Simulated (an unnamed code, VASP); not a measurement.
# ScF3 in two plane-wave programs

One calculation is typed for both programs; each brings its own data sets and cutoff. How far apart do they land?

Calculated with the unnamed code; plane waves, with VASP 6.6.1 beside it; single point at PBEsol.

**1. Set-up**

It takes space group Pm-3m (No. 221, cubic). The conventional cell has a = 4.012 Å, b = 4.012 Å, c = 4.012 Å, α = 90.00°, β = 90.00°, γ = 90.00°. Nearest to Sc lie 6 F at 2.01 Å. F has 2 Sc at 2.01 Å nearest. Farther neighbours and most contacts between anions are not listed.

As a file:

```
Sc F
1.0
     4.01245    0.00000    0.00000
     0.00000    4.01245    0.00000
     0.00000    0.00000    4.01245
Sc F
1 3
Cartesian
  0.0000 0.0000 0.0000
  0.0000 0.0000 2.0062
  0.0000 2.0062 0.0000
  2.0062 0.0000 0.0000
```

**2. VASP: single point, PBEsol**

A single point gives forces, pressure and levels at one fixed geometry, so differences don't come from the geometry; what else differs is listed under the comparison.

Lines of VASP's logs that name or quote its potential files are left out.

INCAR

```
SYSTEM = ScF3
PREC = Accurate
ENCUT = 520
EDIFF = 1E-05
NELM = 100
ISMEAR = 0
SIGMA = 0.05
LREAL = .FALSE.
ALGO = Normal
GGA = PS
NBANDS = 22
LORBIT = 11
LWAVE = .FALSE.
LCHARG = .FALSE.
KPAR = 4
```

POSCAR

```
ScF3
1.0
    4.0124500000      0.0000000000      0.0000000000
    0.0000000000      4.0124500000      0.0000000000
    0.0000000000      0.0000000000      4.0124500000
Sc F
1 3
Direct
    0.0000000000      0.0000000000      0.0000000000
    0.0000000000      0.0000000000      0.5000000000
    0.0000000000      0.5000000000      0.0000000000
    0.5000000000      0.0000000000      0.0000000000
```

KPOINTS

```
Automatic mesh
0
Gamma
6 6 6
0 0 0
```

Potentials, in the order of the species: Sc_sv and F (PBE family, release 64).

Command:

```console
$ mpirun -np 4 vasp_std
```

Numbers of over 12 decimals in the logs are rounded to 6 here.

The log of the run:

```text
[banner, memory and clock lines left out]
running    4 mpi-ranks, on    1 nodes
 distrk:  each k-point on    1 cores,    4 groups
 distr:  one band on    1 cores,    1 groups

 POSCAR found type information on POSCAR ScF
 POSCAR found :  2 types and       4 ions
|                                                                             |
|               ----> ADVICE to this user running VASP <----                  |
|                                                                             |
|     You enforced a specific xc type in the INCAR file but a different       |
|     [... a line on the potential file left out ...]
|     I HOPE YOU KNOW WHAT YOU ARE DOING!                                     |
|                                                                             |

 LDA part: xc-table for (Slater+PW92), standard interpolation
 POSCAR, INCAR and KPOINTS ok, starting setup
 FFT: planning ... GRIDC
 FFT: planning ... GRID_SOFT
 FFT: planning ... GRID
 WAVECAR not read
 entering main loop
       N       E                     dE             d eps       ncg     rms          rms(c)
DAV:   1     0.424339005824E+03    0.42434E+03   -0.15697E+04   888   0.149E+03
DAV:   2     0.133844937250E+02   -0.41095E+03   -0.38944E+03  1098   0.456E+02
DAV:   3    -0.311879373266E+02   -0.44572E+02   -0.43907E+02  1234   0.167E+02
DAV:   4    -0.324865564358E+02   -0.12986E+01   -0.12958E+01  1118   0.300E+01
DAV:   5    -0.325305148481E+02   -0.43958E-01   -0.43955E-01  1102   0.546E+00    0.163E+01
DAV:   6    -0.283398262493E+02    0.41907E+01   -0.14016E+01  1390   0.498E+01    0.732E+00
DAV:   7    -0.283262492060E+02    0.13577E-01   -0.12050E+00  1162   0.803E+00    0.423E+00
DAV:   8    -0.283150460551E+02    0.11203E-01   -0.40012E-01  1254   0.590E+00    0.104E+00
DAV:   9    -0.282999063057E+02    0.15140E-01   -0.41583E-02  1218   0.166E+00    0.326E-01
DAV:  10    -0.283017167538E+02   -0.18104E-02   -0.60045E-03  1038   0.119E+00    0.239E-01
DAV:  11    -0.283014025740E+02    0.31418E-03   -0.86598E-03  1220   0.116E+00    0.142E-01
DAV:  12    -0.283012104089E+02    0.19217E-03   -0.11901E-03  1144   0.571E-01    0.260E-02
DAV:  13    -0.283012128453E+02   -0.24364E-05   -0.50791E-05  1046   0.707E-02
   1 F= -.28301213E+02 E0= -.28301213E+02  d E =-.751311E-23
```

OUTCAR, selected parts (step 2):

```text
ion  position               nearest neighbor table
   1  0.000  0.000  0.000-   2 2.01   3 2.01   4 2.01   2 2.01   3 2.01   4 2.01
   2  0.000  0.000  0.500-   1 2.01   1 2.01
   3  0.000  0.500  0.000-   1 2.01   1 2.01
   4  0.500  0.000  0.000-   1 2.01   1 2.01

  LATTYP: Found a simple cubic cell.
 ALAT       =     4.0124500000

 Subroutine GETGRP returns: Found 48 space group operations
 (whereof 48 operations were pure point group operations)

The static configuration has the point symmetry O_h .

 Found     20 irreducible k-points:

   k-points           NKPTS =     20   k-points in BZ     NKDIM =     20   number of bands    NBANDS=     22

   dimension x,y,z NGX =    30 NGY =   30 NGZ =   30
   dimension x,y,z NGXF=    60 NGYF=   60 NGZF=   60

   ENCUT  =  520.0 eV  38.22 Ry    6.18 a.u.   7.46  7.46  7.46*2*pi/ulx,y,z

   NELECT =      32.0000    total number of electrons

 k-points in reciprocal lattice and weights: Automatic mesh
   0.00000000  0.00000000  0.00000000       0.005
   0.16666667  0.00000000  0.00000000       0.028
   0.33333333  0.00000000  0.00000000       0.028
   0.50000000  0.00000000  0.00000000       0.014
   0.16666667  0.16666667  0.00000000       0.056
   0.33333333  0.16666667  0.00000000       0.111
   0.50000000  0.16666667  0.00000000       0.056
   0.33333333  0.33333333  0.00000000       0.056
   0.50000000  0.33333333  0.00000000       0.056
[...]
0.50000000  0.50000000  0.33333333       0.028
   0.50000000  0.50000000  0.50000000       0.005

 average (electrostatic) potential at core
       1 -50.8355       2 -79.5076       3 -79.5076       4 -79.5076

 E-fermi :  -3.2353

 k-point     1 :       0.0000    0.0000    0.0000
  band No.  band energies     occupation
    ...
     12      -4.1549      2.00000
     13      -4.1549      2.00000
     14      -4.0999      2.00000
     15      -4.0999      2.00000
     16      -4.0999      2.00000
     17       2.6953      0.00000
     18       2.6953      0.00000
     19       2.6953      0.00000
     20       4.3388      0.00000
     21       4.3889      0.00000
    ...

 k-point     2 :       0.1667    0.0000    0.0000
  band No.  band energies     occupation
    ...
     12      -4.2713      2.00000
     13      -4.2713      2.00000
     14      -4.1855      2.00000
     15      -4.1154      2.00000
     16      -4.1154      2.00000
     17       2.7051      0.00000
     18       2.9219      0.00000
     19       2.9219      0.00000
     20       4.3959      0.00000
     21       4.6243      0.00000
    ...

 k-point     3 :       0.3333    0.0000    0.0000
  band No.  band energies     occupation
    ...
     12      -4.5523      2.00000
     13      -4.5523      2.00000
     14      -4.2457      2.00000
     15      -4.1138      2.00000
     16      -4.1138      2.00000
     17       2.7248      0.00000
     18       3.3719      0.00000
     19       3.3719      0.00000
     20       4.4096      0.00000
     21       5.2646      0.00000
    ...

  Total        0.4930482      0.4930482      0.4930482      0.0000000     -0.0000000      0.0000000
  in kB       12.2284403     12.2284403     12.2284403      0.0000000     -0.0000000      0.0000000
  external PRESSURE =      12.2284403 kB  Pullay stress =       0.0000000 kB

  energy-cutoff  :      520.00
  volume of cell :       64.60
      direct lattice vectors                 reciprocal lattice vectors
     4.012450000  0.000000000  0.000000000     0.249224289  0.000000000  0.000000000
     0.000000000  4.012450000  0.000000000     0.000000000  0.249224289  0.000000000
     0.000000000  0.000000000  4.012450000     0.000000000  0.000000000  0.249224289

 POSITION                                       TOTAL-FORCE (eV/Angst)
 -----------------------------------------------------------------------------------
      0.00000      0.00000      0.00000         0.000000      0.000000      0.000000
      0.00000      0.00000      2.00623         0.000000      0.000000      0.000000
      0.00000      2.00623      0.00000         0.000000      0.000000      0.000000
      2.00623      0.00000      0.00000         0.000000      0.000000      0.000000
 -----------------------------------------------------------------------------------
    total drift:                               -0.000000      0.000000      0.000000

  FREE ENERGIE OF THE ION-ELECTRON SYSTEM (eV)
  ---------------------------------------------------
  free  energy   TOTEN  =       -28.3012128453 eV

  energy  without entropy=      -28.3012128453  energy(sigma->0) =      -28.30121285

 total charge
# of ion       s       p       d       tot
------------------------------------------
    1        2.199   6.272   0.977   9.448
    2        1.735   4.383   0.000   6.118
    3        1.735   4.383   0.000   6.118
    4        1.735   4.383   0.000   6.118
--------------------------------------------------
tot          7.404  19.421   0.977  27.803

[... 3 further parts left out ...]
```

The run ends at a pressure of 1.22 GPa.

**3. The unnamed code: single point, PBEsol**

The unnamed code runs on its default PAW (the set named soft_2) files.

The same cell, functional, mesh and smearing now go to the unnamed code, which takes its cutoff from its data sets.

input.yaml

```yaml
crystal:
  lattice:
    - [4.01245, 0.0, 0.0]
    - [0.0, 4.01245, 0.0]
    - [0.0, 0.0, 4.01245]
  atoms:
    - { symbol: Sc, position: [0.0, 0.0, 0.0] }
    - { symbol: F, position: [0.0, 0.0, 0.5] }
    - { symbol: F, position: [0.0, 0.5, 0.0] }
    - { symbol: F, position: [0.5, 0.0, 0.0] }
hamiltonian:
  xc: pbesol
  pseudopotentials: { kind: paw }
kpoints:
  mp_grid: { grid: [6, 6, 6] }
scf:
  occupations: { method: gaussian, width: 0.05 }
  n_extra_bands: 5
output:
  forces: true
  stress: true
  eigenvalues: true
```

Command:

```console
$ dft run input.yaml --threads 2 --pin off --max-ram 4608MiB --backend cpu --events-out ev --progress --plain --runs-dir out
```

The log of the run:

```text
scf.n_extra_bands = 5 over 16 filled bands (N_el = 32.0): the run solves 21 bands
Engine: dft, x86_64-unknown-linux-gnu
Pseudopotentials: kind: paw
Pseudopotential: Sc, paw, valence charge 11, recommended cutoff 420 eV (normal), Sc.paw
Pseudopotential: F, paw, valence charge 7, recommended cutoff 420 eV (normal), F.paw
Functional definition: PBEsol
  exchange = pbesol_x
  correlation = pbesol_c
Crystal: 4 atoms, lattice volume = 64.599 Å³
Basis set: ecut = 420 eV, 1237 PW (Γ), exchange–correlation on 54×54×54 points (8 copies of the dense FFT grid, shifted against one another)
Bands: 21, of which v1, the nominal top of the filled ones, is band 16 counted from 1 (15 counted from 0)
Symmetry: 48 space group operations
Space group: Pm-3m (ITA 221), of the structure as read, at distance tolerance 4.0e-5 Å
k-points: 20 of 216
Non-local potential: Sc, projectors of the file, l = 0: 3, l = 1: 2, l = 2: 3, l = 3: 1
Non-local potential: F, projectors of the file, l = 0: 2, l = 1: 2, l = 2: 1
PAW form: soft (Blöchl's): semilocal exchange-correlation on the pseudo side does not see the compensation charge
PAW frozen core: Sc, regenerated for the run's functional, and the local potential with it (the file was generated under x = pbe(κ = 0.804, μ = 0.219515), c = pbe(β = 0.066725))
PAW frozen core: F, regenerated for the run's functional, and the local potential with it (the file was generated under x = pbe(κ = 0.804, μ = 0.219515), c = pbe(β = 0.066725))
PAW one-centre angular grid: Sc, 590 points (default); XC on 64 Gauss nodes
PAW one-centre angular grid: F, 110 points (default); XC on 64 Gauss nodes
Initial density: superposition of atomic densities (neutral atoms: chi_scale 0, normalization atom), corrected by the library's trained network
Initial wavefunctions: pseudopotential atomic-orbital guess
Functional: x = pbesol(κ = 0.804, μ = 0.123457), c = pbesol(β = 0.046)
SCF iter   1: F=—  HF=-4520.210946 eV  |F-HF|=—  |Δ(HF+E_count)|=         —  Δρ=1.27e-2  dr2=6.40e-2  ethr=1.77e-3  ⟨swp⟩=5.7  Hψ=1811  notcnv=0
preconditioner: auto → Resta (q_TF=auto, 2.427 Å⁻¹)  ε∞=3.1  [insulator: Δε(μ)=6.098 eV  Ē_g=17.533 eV  σ=0.050 eV  W_gap=1.00  n_scr=18 (ndim 8)  ℏωp=25.3 eV  f_vac=0.292  D(μ)=0.00/eV (n_scr^D=0)  ε∞_Penn≈3.1]
SCF iter   2: F=—  HF=-4520.194287 eV  |F-HF|=—  |Δ(HF+E_count)|=   1.67e-2  Δρ=3.15e-3  dr2=3.46e-3  ethr=2.00e-4  ⟨swp⟩=2.1  Hψ=844  notcnv=0  defer=20
SCF iter   3: F=—  HF=-4520.193400 eV  |F-HF|=—  |Δ(HF+E_count)|=   8.86e-4  Δρ=8.14e-4  dr2=2.67e-4  ethr=1.08e-5  ⟨swp⟩=2.0  Hψ=665  notcnv=0  defer=20
SCF iter   4: F=—  HF=-4520.193435 eV  |F-HF|=—  |Δ(HF+E_count)|=   3.49e-5  Δρ=1.70e-4  dr2=1.53e-5  ethr=8.34e-7  ⟨swp⟩=2.3  Hψ=624  notcnv=0  defer=20
SCF iter   5: F=—  HF=-4520.193302 eV  |F-HF|=—  |Δ(HF+E_count)|=   1.33e-4  Δρ=3.42e-5  dr2=4.48e-7  ethr=4.78e-8  ⟨swp⟩=2.0  Hψ=682  notcnv=0  defer=20
SCF iter   6: F=-4520.193303 eV  HF=-4520.193303 eV  |F-HF|=5.50e-8  |Δ(HF+E_count)|=   3.86e-7  Δρ=6.51e-6  dr2=5.62e-8  ethr=3.13e-10  ⟨swp⟩=7.7  Hψ=1873  notcnv=0
SCF 1 converged in 6 iterations: F = -4520.193303 eV  dr2 = 5.62e-8
  greatest PAW one-centre occupation: 0.998 electrons in one spin orbital (limit 2), on the Sc atom at site 0 (counted from 0), in its partial waves of l = 0
SCF converged after 6 iterations
Free energy (F): -4520.193303 eV
Harris-Foulkes:  -4520.193303 eV  (|F-HF|=5.50e-8)
Internal energy: -4520.193303 eV  (E = F + TS)
E sigma→0 (E₀):  -4520.193303 eV
Fermi energy:    2.851579 eV
--- Per-component energies (eV) ---
  E_band       = -389.976774
  E_kinetic    = 880.610034
  E_local      = -3369.797815  (includes V_loc(G=0)·N_el)
  E_nonlocal   = 299.326300
  E_hartree    = 1272.113496
  E_xc         = -340.140839
  E_vxc        = -433.894131  (∫ρ·V_xc dr)
  E_paw        = -1511.301066  (= ΣΔE_a)
  E_vpaw       = -310.442422  (= ΣTr[D̂ρ^β])
  E_aug_tail   = 0.006171  (compensation charges beyond the density's cutoff)
  E_ewald      = -1751.265938
  E_core_change = 0.256353  (= ΣΔE_core)
  E_smearing   = -0.000000  (= −TS)
  E_closure    = -0.000000  (closes the sum)
  Σ components = -4520.193303   (vs F -4520.193303, Δ=0.00e0)
--- Forces (eV/Å), atoms counted from 1 ---
  atom   1  Sc    -0.00000000     0.00000000    -0.00000000
  atom   2  F      0.00000000     0.00000000     0.00000000
  atom   3  F      0.00000000     0.00000000     0.00000000
  atom   4  F      0.00000000    -0.00000000    -0.00000000
  max |Σ_I F_I| component: 3.34e-29 eV/Å
--- Stress (GPa, compression-positive) ---
        0.580187       0.000000       0.000000
       -0.000000       0.580187       0.000000
       -0.000000       0.000000       0.580187
  P = ⅓ Tr σ = 0.5802 GPa (5.802 kbar)
--- Band table (eV; the first three rows and the last of 20) ---
  k-point 0: bands = [... 12 lower, -0.8751, -0.8240, -0.8240, -0.8240, 5.9989, 5.9989, 5.9989, 7.6433, ... 1 higher]
  k-point 1: bands = [... 12 lower, -0.9911, -0.9060, -0.8388, -0.8388, 6.0086, 6.2241, 6.2241, 7.6969, ... 1 higher]
  k-point 2: bands = [... 12 lower, -1.2688, -0.9650, -0.8365, -0.8365, 6.0282, 6.6722, 6.6722, 7.7103, ... 1 higher]
  k-point 19: bands = [... 12 lower, -2.5487, -0.2958, -0.2958, -0.2958, 7.6131, 7.6131, 7.6131, 10.5198, ... 1 higher]
```

Elapsed: 0.69 s, on 2 threads of Intel Xeon Platinum 8488C (Sapphire Rapids), shared host; peak memory 0.35 GiB.

The run ends at a pressure of 0.58 GPa.

**4. Comparison**

Known differences besides the potentials themselves: the cutoff is 420 eV in the unnamed code and 520 eV in VASP; the unnamed code makes its cores anew for this functional, VASP keeps those of its PBE data sets; VASP leaves aspherical gradient terms in its spheres out (LASPH is not set), the unnamed code keeps them. Total energies have different zeros and are not compared.

Compared:

```tsv
quantity	unnamed code	VASP	difference
pressure (GPa)	0.58	1.22	-0.64
pressure without the unnamed code's Pulay correction (GPa)	0.00	1.22	-1.22
gap on the k mesh (eV)	6.295	6.272	+0.023
```

A gap on the mesh is an upper bound, since the band edges may lie between its points. The unnamed code's pressure holds a Pulay correction of 0.58 GPa; VASP's holds none.

**5. What came out**

| Item | Value |
| --- | --- |
| difference in gap on the k mesh (single point, PBEsol) | 0.023 eV |
| difference in pressure (single point, PBEsol) | -0.64 GPa |

**Reading.** The difference in pressure is -0.64 GPa (single point, PBEsol), within the 1 GPa picked in this series as the mark of a large difference. Such differences can come from data sets, numerical settings and the points named under the comparisons, not from the functional's error against experiment.

[Lines on the potential files, build, host, timing and source positions are cut from VASP's logs without a mark.]

[Logs are printed without paths, hosts, clocks, repeated set-up lines and the standing remarks that a program may print on its own settings, such as how far it seeks lower states.]

[Hosts, paths, dates, database ids (printed as entryN), source tags and the programs' standing remarks are cut or masked in the printed files.]
